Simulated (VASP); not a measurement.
# CrO2: structure and properties in VASP

What structure and properties does optB86b-vdW + U give CrO2, and how near are they to the measured ones? The steps: magnetic start: ferromagnetic, magnetic start: antiferromagnetic within the cell, magnetic start: antiferromagnetic, q = (0, 0, 1/2), magnetic start: antiferromagnetic, q = (1/2, 1/2, 1/2), magnetic start: antiferromagnetic, q = (1/2, 1/2, 0), the orders side by side, full relaxation (optB86b-vdW + U), second relaxation, density, ELF and potential (optB86b-vdW + U), bands along the symmetry lines (optB86b-vdW + U), total and projected DOS (optB86b-vdW + U), core levels (optB86b-vdW + U) and field gradients at the nuclei (optB86b-vdW + U). The start is a cell from a database of measured crystal structures.

Method: optB86b-vdW, DFT+U (Cr d 4 eV), spin-polarised from a ferromagnetic start; plane waves and PAW (Cr_pv, O), in the first sound run; inputs show where later runs differ, in VASP 6.6.1.

**What experiment says.**

For CrO2, rutile (micro rod powder annealed at 395 C in sealed tube), “Spin-dependent Transport Properties of CrO2 Micro Rod” (2014, pmc:6223964) gives, by powder XRD, Rietveld refinement: lattice constant a (a = b, tetragonal cell) 4.423 Å; lattice constant c (c, tetragonal cell) 2.918 Å.

### Step 1. Set-up

It takes space group P4_2/mnm (No. 136, tetragonal). The conventional cell has a = 4.421 Å, b = 4.421 Å, c = 2.917 Å, α = 90.00°, β = 90.00°, γ = 90.00°. Nearest to Cr lie 6 O at 1.88 to 1.92 Å. O has 3 Cr at 1.88 to 1.92 Å nearest. Farther neighbours and most contacts between anions are not listed.

Coordinates:

```xyz
6
Lattice="4.4210 0.0000 0.0000 0.0000 4.4210 0.0000 0.0000 0.0000 2.9170" Properties=species:S:1:pos:R:3 pbc="T T T"
Cr    0.0000    0.0000    0.0000
Cr    2.2105    2.2105    1.4585
O     1.3307    1.3307    0.0000
O     0.8798    3.5412    1.4585
O     3.0903    3.0903    0.0000
O     3.5412    0.8798    1.4585
```

### Step 2. Magnetic start: ferromagnetic

The properties of a magnet depend on its order, so a few collinear patterns are compared first on the cell as listed, beginning with all moments parallel. optB86b-vdW pairs nonlocal correlation with a less repulsive exchange of B86b form. LUSE_VDW switches on a nonlocal correlation term for dispersion. A Hubbard U penalises fractional filling of the localised shell, which semilocal functionals favour.

INCAR

```
SYSTEM = CrO2
PREC = Accurate
ENCUT = 520
EDIFF = 1E-06
NELM = 100
ISMEAR = 0
SIGMA = 0.05
LREAL = .FALSE.
ALGO = Normal
GGA = MK
AGGAC = 0
LUSE_VDW = .TRUE.
PARAM1 = 0.1234
PARAM2 = 1
LASPH = .TRUE.
NBANDS = 37
ISPIN = 2
MAGMOM = 3 3 0 0 0 0
LDAU = .TRUE.
LDAUTYPE = 2
LDAUL = 2 -1
LDAUU = 4 0
LDAUJ = 0 0
LDAUPRINT = 1
LMAXMIX = 4
LORBIT = 11
LWAVE = .FALSE.
LCHARG = .FALSE.
KPAR = 8
ISIF = 2
```

POSCAR

```
CrO2
1.0
    4.4210000000      0.0000000000      0.0000000000
    0.0000000000      4.4210000000      0.0000000000
    0.0000000000      0.0000000000      2.9170000000
Cr O
2 4
Direct
    0.0000000000      0.0000000000      0.0000000000
    0.5000000000      0.5000000000      0.5000000000
    0.3010000000      0.3010000000      0.0000000000
    0.1990000000      0.8010000000      0.5000000000
    0.6990000000      0.6990000000      0.0000000000
    0.8010000000      0.1990000000      0.5000000000
```

KPOINTS

```
Automatic mesh
0
Gamma
5 5 8
0 0 0
```

Potentials, in the order of the species: Cr_pv and O (PBE family, release 64).

Command:

```sh
$ mpirun -np 8 vasp_std
```

Output:

```text
[banner, memory and clock lines left out]
running    8 mpi-ranks, on    1 nodes
 distrk:  each k-point on    1 cores,    8 groups
 distr:  one band on    1 cores,    1 groups

 POSCAR found type information on POSCAR CrO
 POSCAR found :  2 types and       6 ions
|                                                                             |
|           W    W    AA    RRRRR   N    N  II  N    N   GGGG   !!!           |
|           W    W   A  A   R    R  NN   N  II  NN   N  G    G  !!!           |
|           W    W  A    A  R    R  N N  N  II  N N  N  G       !!!           |
|           W WW W  AAAAAA  RRRRR   N  N N  II  N  N N  G  GGG   !            |
|           WW  WW  A    A  R   R   N   NN  II  N   NN  G    G                |
|           W    W  A    A  R    R  N    N  II  N    N   GGGG   !!!           |
|                                                                             |
|     For optimal performance we recommend to set                             |
|       NCORE = 2 up to number-of-cores-per-socket                            |
|     NCORE specifies how many cores store one orbital (NPAR=cpu/NCORE).      |
|     This setting can greatly improve the performance of VASP for DFT.       |
|     The default, NCORE=1 might be grossly inefficient on modern             |
|     multi-core architectures or massively parallel machines. Do your        |
|     Unfortunately you need to use the default for GW and RPA                |
|     calculations (for HF NCORE is supported but not extensively tested      |
|     yet).                                                                   |
|                                                                             |

|                                                                             |
|               ----> ADVICE to this user running VASP <----                  |
|                                                                             |
|     You have switched on vdW-DFT.                                           |
|     This routine was written and supplied by Jiri Klimes. We recommend      |
|     that you carefully read and cite the following publications:            |
|       J. Klimes, D.R. Bowler, A. Michelides                                 |
|          J. Phys.: Cond Matt. 22 022201 (2010)                              |
|       J. Klimes, D.R. Bowler, A. Michelides                                 |
|          Phys. Rev. B. 83, 195131 (2011)                                    |
|     and references therein.                                                 |
|                                                                             |

|                                                                             |
|               ----> ADVICE to this user running VASP <----                  |
|                                                                             |
|     You enforced a specific xc type in the INCAR file but a different       |
|     [... a line on the potential file left out ...]
|     I HOPE YOU KNOW WHAT YOU ARE DOING!                                     |
|                                                                             |

 LDA part: xc-table for (Slater+PW92), standard interpolation
 POSCAR, INCAR and KPOINTS ok, starting setup
 FFT: planning ... GRIDC
 FFT: planning ... GRID_SOFT
 FFT: planning ... GRID
 WAVECAR not read
 entering main loop
       N       E                     dE             d eps       ncg     rms          rms(c)
DAV:   1     0.606605329118E+03    0.60661E+03   -0.26113E+04  4440   0.147E+03
DAV:   2     0.325908794549E+01   -0.60335E+03   -0.55764E+03  4641   0.450E+02
DAV:   3    -0.456916858669E+02   -0.48951E+02   -0.48116E+02  4915   0.140E+02
DAV:   4    -0.465126123066E+02   -0.82093E+00   -0.81688E+00  5070   0.188E+01
DAV:   5    -0.465284722023E+02   -0.15860E-01   -0.15772E-01  5484   0.251E+00    0.418E+01
DAV:   6    -0.369025695449E+02    0.96259E+01   -0.71957E+01  5340   0.822E+01    0.328E+01
DAV:   7    -0.329322824460E+02    0.39703E+01   -0.38661E+01  4974   0.666E+01    0.177E+01
DAV:   8    -0.322870496486E+02    0.64523E+00   -0.29287E+00  4844   0.138E+01    0.734E+00
DAV:   9    -0.321607153531E+02    0.12633E+00   -0.92506E-01  5458   0.117E+01    0.349E+00
DAV:  10    -0.321450228242E+02    0.15693E-01   -0.33236E-01  4884   0.515E+00    0.152E+00
DAV:  11    -0.321497524406E+02   -0.47296E-02   -0.20816E-02  4817   0.944E-01    0.796E-01
DAV:  12    -0.321502527964E+02   -0.50036E-03   -0.24992E-03  5125   0.408E-01    0.320E-01
DAV:  13    -0.321508183136E+02   -0.56552E-03   -0.12379E-03  5063   0.229E-01    0.172E-01
DAV:  14    -0.321509211671E+02   -0.10285E-03   -0.18107E-04  4957   0.983E-02    0.112E-01
DAV:  15    -0.321510640254E+02   -0.14286E-03   -0.39877E-04  5385   0.150E-01    0.417E-02
DAV:  16    -0.321510800956E+02   -0.16070E-04   -0.70232E-05  4855   0.517E-02    0.307E-02
DAV:  17    -0.321510826346E+02   -0.25390E-05   -0.24371E-05  4825   0.504E-02    0.136E-02
DAV:  18    -0.321510846256E+02   -0.19910E-05   -0.72414E-06  4576   0.197E-02    0.947E-03
DAV:  19    -0.321510843223E+02    0.30328E-06   -0.16572E-06  3342   0.148E-02
   1 F= -.32151084E+02 E0= -.32150475E+02  d E =-.121871E-02  mag=     4.0000
```

It took 55 s on 8 MPI ranks of Intel Xeon 6975P-C (Granite Rapids), shared host; peak memory 3.7 GiB.

The logs omit lines about the potential files and the build; timing stands in the text.

OUTCAR, selected parts (step 2):

```text
ion  position               nearest neighbor table
   1  0.000  0.000  0.000-   3 1.88   5 1.88   4 1.92   6 1.92   4 1.92   6 1.92
   2  0.500  0.500  0.500-   4 1.88   6 1.88   5 1.92   3 1.92   3 1.92   5 1.92
   3  0.301  0.301  0.000-   1 1.88   2 1.92   2 1.92
   4  0.199  0.801  0.500-   2 1.88   1 1.92   1 1.92
   5  0.699  0.699  0.000-   1 1.88   2 1.92   2 1.92
   6  0.801  0.199  0.500-   2 1.88   1 1.92   1 1.92

  LATTYP: Found a simple tetragonal cell.
 ALAT       =     4.4210000000
 C/A-ratio  =     0.6598054739

 Subroutine GETGRP returns: Found 16 space group operations
 (whereof  8 operations were pure point group operations)

The static configuration has the point symmetry D_2h.
 The point group associated with its full space group is D_4h.

 Found     30 irreducible k-points:

   k-points           NKPTS =     30   k-points in BZ     NKDIM =     30   number of bands    NBANDS=     37

   dimension x,y,z NGX =    36 NGY =   36 NGZ =   24
   dimension x,y,z NGXF=    72 NGYF=   72 NGZF=   48

   ENCUT  =  520.0 eV  38.22 Ry    6.18 a.u.   8.22  8.22  5.42*2*pi/ulx,y,z

   NELECT =      48.0000    total number of electrons

 k-points in reciprocal lattice and weights: Automatic mesh
   0.00000000  0.00000000  0.00000000       0.005
   0.20000000  0.00000000  0.00000000       0.020
   0.40000000  0.00000000  0.00000000       0.020
   0.20000000  0.20000000  0.00000000       0.020
   0.40000000  0.20000000  0.00000000       0.040
   0.40000000  0.40000000  0.00000000       0.020
   0.00000000  0.00000000  0.12500000       0.010
   0.20000000  0.00000000  0.12500000       0.040
   0.40000000  0.00000000  0.12500000       0.040
[...]
0.40000000  0.20000000  0.50000000       0.040
   0.40000000  0.40000000  0.50000000       0.020

atom =   1  type =  1  l = 2

 onsite density matrix

spin component  1

  0.6006  0.0000  0.2413  0.0000  0.0000
  0.0000  0.6375  0.0000  0.2432  0.0000
  0.2413  0.0000  0.7892  0.0000  0.0000
  0.0000  0.2432  0.0000  0.6375  0.0000
  0.0000  0.0000  0.0000  0.0000  0.5015

spin component  2

  0.2347  0.0000 -0.1113  0.0000  0.0000
  0.0000  0.1883  0.0000 -0.1050  0.0000
 -0.1113  0.0000  0.1330  0.0000  0.0000
  0.0000 -0.1050  0.0000  0.1883  0.0000
  0.0000  0.0000  0.0000  0.0000  0.0996

 occupancies and eigenvectors

  o =  0.0615  v =  0.0000  0.0000  0.0000  0.0000  0.0000 -0.5406 -0.0000 -0.8413  0.0000  0.0000      0.0000  0.0000  0.0000  0.0000  0.0000  0.0000  0.0000  0.0000  0.0000  0.0000
  o =  0.0833  v =  0.0000  0.0000  0.0000  0.0000  0.0000  0.0000 -0.7071  0.0000 -0.7071 -0.0000      0.0000  0.0000  0.0000  0.0000  0.0000  0.0000  0.0000  0.0000  0.0000  0.0000
  o =  0.0996  v =  0.0000  0.0000  0.0000  0.0000  0.0000 -0.0000  0.0000 -0.0000  0.0000 -1.0000      0.0000  0.0000  0.0000  0.0000  0.0000  0.0000  0.0000  0.0000  0.0000  0.0000
  o =  0.2933  v =  0.0000  0.0000  0.0000  0.0000  0.0000  0.0000 -0.7071  0.0000  0.7071 -0.0000      0.0000  0.0000  0.0000  0.0000  0.0000  0.0000  0.0000  0.0000  0.0000  0.0000
  o =  0.3062  v =  0.0000  0.0000  0.0000  0.0000  0.0000 -0.8413 -0.0000  0.5406  0.0000  0.0000      0.0000  0.0000  0.0000  0.0000  0.0000  0.0000  0.0000  0.0000  0.0000  0.0000
  o =  0.3943  v =  0.0000 -0.7071 -0.0000  0.7071  0.0000  0.0000  0.0000  0.0000  0.0000  0.0000      0.0000  0.0000  0.0000  0.0000  0.0000  0.0000  0.0000  0.0000  0.0000  0.0000
  o =  0.4358  v = -0.8258 -0.0000  0.5640  0.0000 -0.0000  0.0000  0.0000  0.0000  0.0000  0.0000      0.0000  0.0000  0.0000  0.0000  0.0000  0.0000  0.0000  0.0000  0.0000  0.0000
  o =  0.5015  v = -0.0000  0.0000  0.0000 -0.0000  1.0000  0.0000  0.0000  0.0000  0.0000  0.0000      0.0000  0.0000  0.0000  0.0000  0.0000  0.0000  0.0000  0.0000  0.0000  0.0000
  o =  0.8807  v = -0.0000 -0.7071 -0.0000 -0.7071 -0.0000  0.0000  0.0000  0.0000  0.0000  0.0000      0.0000  0.0000  0.0000  0.0000  0.0000  0.0000  0.0000  0.0000  0.0000  0.0000
  o =  0.9540  v = -0.5640  0.0000 -0.8258  0.0000 -0.0000  0.0000  0.0000  0.0000  0.0000  0.0000      0.0000  0.0000  0.0000  0.0000  0.0000  0.0000  0.0000  0.0000  0.0000  0.0000

atom =   2  type =  1  l = 2

 onsite density matrix

spin component  1

  0.6006  0.0000 -0.2413  0.0000 -0.0000
  0.0000  0.6375  0.0000 -0.2432  0.0000
 -0.2413  0.0000  0.7892  0.0000 -0.0000
  0.0000 -0.2432  0.0000  0.6375  0.0000
 -0.0000  0.0000 -0.0000  0.0000  0.5015

spin component  2

  0.2347  0.0000  0.1113  0.0000  0.0000
  0.0000  0.1883  0.0000  0.1050  0.0000
  0.1113  0.0000  0.1330  0.0000 -0.0000
  0.0000  0.1050  0.0000  0.1883  0.0000
  0.0000  0.0000 -0.0000  0.0000  0.0996

 occupancies and eigenvectors

  o =  0.0615  v =  0.0000  0.0000  0.0000  0.0000  0.0000 -0.5406 -0.0000  0.8413  0.0000  0.0000      0.0000  0.0000  0.0000  0.0000  0.0000  0.0000  0.0000  0.0000  0.0000  0.0000
  o =  0.0833  v =  0.0000  0.0000  0.0000  0.0000  0.0000  0.0000  0.7071  0.0000 -0.7071  0.0000      0.0000  0.0000  0.0000  0.0000  0.0000  0.0000  0.0000  0.0000  0.0000  0.0000
  o =  0.0996  v =  0.0000  0.0000  0.0000  0.0000  0.0000 -0.0000  0.0000  0.0000  0.0000 -1.0000      0.0000  0.0000  0.0000  0.0000  0.0000  0.0000  0.0000  0.0000  0.0000  0.0000
  o =  0.2933  v =  0.0000  0.0000  0.0000  0.0000  0.0000  0.0000  0.7071  0.0000  0.7071  0.0000      0.0000  0.0000  0.0000  0.0000  0.0000  0.0000  0.0000  0.0000  0.0000  0.0000
  o =  0.3062  v =  0.0000  0.0000  0.0000  0.0000  0.0000 -0.8413 -0.0000 -0.5406  0.0000  0.0000      0.0000  0.0000  0.0000  0.0000  0.0000  0.0000  0.0000  0.0000  0.0000  0.0000
  o =  0.3943  v =  0.0000 -0.7071  0.0000 -0.7071  0.0000  0.0000  0.0000  0.0000  0.0000  0.0000      0.0000  0.0000  0.0000  0.0000  0.0000  0.0000  0.0000  0.0000  0.0000  0.0000
  o =  0.4358  v = -0.8258 -0.0000 -0.5640 -0.0000 -0.0000  0.0000  0.0000  0.0000  0.0000  0.0000      0.0000  0.0000  0.0000  0.0000  0.0000  0.0000  0.0000  0.0000  0.0000  0.0000
  o =  0.5015  v = -0.0000  0.0000 -0.0000 -0.0000  1.0000  0.0000  0.0000  0.0000  0.0000  0.0000      0.0000  0.0000  0.0000  0.0000  0.0000  0.0000  0.0000  0.0000  0.0000  0.0000
  o =  0.8807  v = -0.0000 -0.7071  0.0000  0.7071  0.0000  0.0000  0.0000  0.0000  0.0000  0.0000      0.0000  0.0000  0.0000  0.0000  0.0000  0.0000  0.0000  0.0000  0.0000  0.0000
  o =  0.9540  v = -0.5640  0.0000  0.8258 -0.0000 -0.0000  0.0000  0.0000  0.0000  0.0000  0.0000      0.0000  0.0000  0.0000  0.0000  0.0000  0.0000  0.0000  0.0000  0.0000  0.0000

 average (electrostatic) potential at core
       1 -71.9646       2 -71.9646       3 -69.7022       4 -69.7022       5 -69.7022
       6 -69.7022

 E-fermi :   5.1459

 spin component 1
 k-point     1 :       0.0000    0.0000    0.0000
  band No.  band energies     occupation
    ...
     22       3.0077      1.00000
     23       4.0456      1.00000
     24       4.0926      1.00000
     25       4.5619      1.00000
     26       4.5619      1.00000
     27       5.1797      0.16949
     28       6.6052      0.00000
     29       6.6728      0.00000
     30       9.3240      0.00000
     31       9.3240      0.00000
    ...

 k-point     2 :       0.2000    0.0000    0.0000
  band No.  band energies     occupation
    ...
     23       3.5193      1.00000
     24       4.2713      1.00000
     25       4.3484      1.00000
     26       4.7751      1.00000
     27       5.1082      0.85708
     28       6.4437      0.00000
     29       7.2999      0.00000
     30       9.2248      0.00000
     31       9.2565      0.00000
     32       9.7412      0.00000
    ...

 k-point     3 :       0.4000    0.0000    0.0000
  band No.  band energies     occupation
    ...
     22       3.3343      1.00000
     23       4.1187      1.00000
     24       4.1292      1.00000
     25       4.4493      1.00000
     26       4.4821      1.00000
     27       5.5041      0.00000
     28       6.0281      0.00000
     29       8.4294      0.00000
     30       9.0871      0.00000
     31       9.1207      0.00000
    ...

 k-point     4 :       0.2000    0.2000    0.0000
  band No.  band energies     occupation
    ...
     22       3.1135      1.00000
     23       3.3827      1.00000
     24       3.7094      1.00000
     25       4.4819      1.00000
     26       4.7104      1.00000
     27       5.4590      0.00000
     28       6.4260      0.00000
     29       7.5081      0.00000
     30       9.1028      0.00000
     31       9.3151      0.00000
    ...

 k-point     5 :       0.4000    0.2000    0.0000
  band No.  band energies     occupation
    ...
     22       3.2195      1.00000
     23       3.6990      1.00000
     24       3.7861      1.00000
     25       4.1471      1.00000
     26       4.3479      1.00000
     27       5.8918      0.00000
     28       6.2424      0.00000
     29       8.2647      0.00000
     30       9.0991      0.00000
     31       9.1765      0.00000
    ...

 k-point     6 :       0.4000    0.4000    0.0000
  band No.  band energies     occupation
    ...
     22       2.9575      1.00000
     23       3.1921      1.00000
     24       3.5559      1.00000
     25       3.7517      1.00000
     26       3.8358      1.00000
     27       6.2977      0.00000
     28       6.4129      0.00000
     29       8.1872      0.00000
     30       8.5984      0.00000
     31       9.2243      0.00000
    ...

Total vdW correction in eV:      8.5844736

  Total        2.0534227      2.0534227      3.5040103      0.0000000      0.0000000      0.0000000
  in kB       57.7047386     57.7047386     98.4687669      0.0000000      0.0000000      0.0000000
  external PRESSURE =      71.2927480 kB  Pullay stress =       0.0000000 kB

  energy-cutoff  :      520.00
  volume of cell :       57.01
      direct lattice vectors                 reciprocal lattice vectors
     4.421000000  0.000000000  0.000000000     0.226193169  0.000000000  0.000000000
     0.000000000  4.421000000  0.000000000     0.000000000  0.226193169  0.000000000
     0.000000000  0.000000000  2.917000000     0.000000000  0.000000000  0.342817964

 POSITION                                       TOTAL-FORCE (eV/Angst)
 -----------------------------------------------------------------------------------
      0.00000      0.00000      0.00000        -0.000000     -0.000000      0.000000
      2.21050      2.21050      1.45850        -0.000000     -0.000000      0.000000
      1.33072      1.33072      0.00000        -0.058066     -0.058066      0.000000
      0.87978      3.54122      1.45850         0.058066     -0.058066      0.000000
      3.09028      3.09028      0.00000         0.058066      0.058066      0.000000
      3.54122      0.87978      1.45850        -0.058066      0.058066      0.000000
 -----------------------------------------------------------------------------------
    total drift:                                0.000000      0.000000      0.000000

  FREE ENERGIE OF THE ION-ELECTRON SYSTEM (eV)
  ---------------------------------------------------
  free  energy   TOTEN  =       -32.1510843223 eV

  energy  without entropy=      -32.1498656114  energy(sigma->0) =      -32.15047497

Total vdW correction in eV:      8.5844602

 total charge
# of ion       s       p       d       tot
------------------------------------------
    1        0.362   6.476   3.973  10.811
    2        0.362   6.476   3.973  10.811
    3        1.566   3.477   0.000   5.044
    4        1.566   3.477   0.000   5.044
    5        1.566   3.477   0.000   5.044
    6        1.566   3.477   0.000   5.044
--------------------------------------------------
tot          6.988  26.862   7.947  41.797

 magnetization (x)
# of ion       s       p       d       tot
------------------------------------------
    1        0.019   0.034   2.319   2.371
    2        0.019   0.034   2.319   2.371
    3       -0.006  -0.182   0.000  -0.188
    4       -0.006  -0.182   0.000  -0.188
    5       -0.006  -0.182   0.000  -0.188
    6       -0.006  -0.182   0.000  -0.188
--------------------------------------------------
tot          0.013  -0.661   4.637   3.990

[... 6 further parts left out ...]
```

The k-mesh is coarse for a metal. The PAW data sets were made with PBE, which is usual practice but a small mismatch for other functionals. At this level the cell is under a pressure of 7.1 GPa, so at these settings it is away from equilibrium.

Numbers from this step:

```yaml
scf_cycles: 19
electrons: 48
bands: 37
irreducible_k_points: 30
symmetry_operations: 16
free_energy_toten: -32.15 eV
energy_at_zero_smearing: -32.15 eV
fermi_energy: 5.146 eV
pressure: 7.129 GPa
moment_of_the_cell_from_the_last_line_of_the_log: 4 μB
metallic_judged_on_the_points_sampled: yes
```

Spin moment in the PAW sphere by atom:

```
atom  spin moment in the PAW sphere (μB)
 Cr1                                2.37
 Cr2                                2.37
  O3                               -0.19
  O4                               -0.19
  O5                               -0.19
  O6                               -0.19
```

(Part 1 of 12 ends here.)

[Lines on the potential files, build, host, timing and source positions are cut from VASP's logs without a mark.]

[Logs are printed without paths, hosts, clocks, repeated set-up lines and the standing remarks that a program may print on its own settings, such as how far it seeks lower states.]

[Hosts, paths, dates, database ids (printed as entryN), source tags and the programs' standing remarks are cut or masked in the printed files.]

[A measured line is paired with the nearest computed mode of its activity, which favours agreement.]

[In band tables of VASP the shares of atoms and orbitals are scaled to a sum of 1 inside the atoms' spheres.]
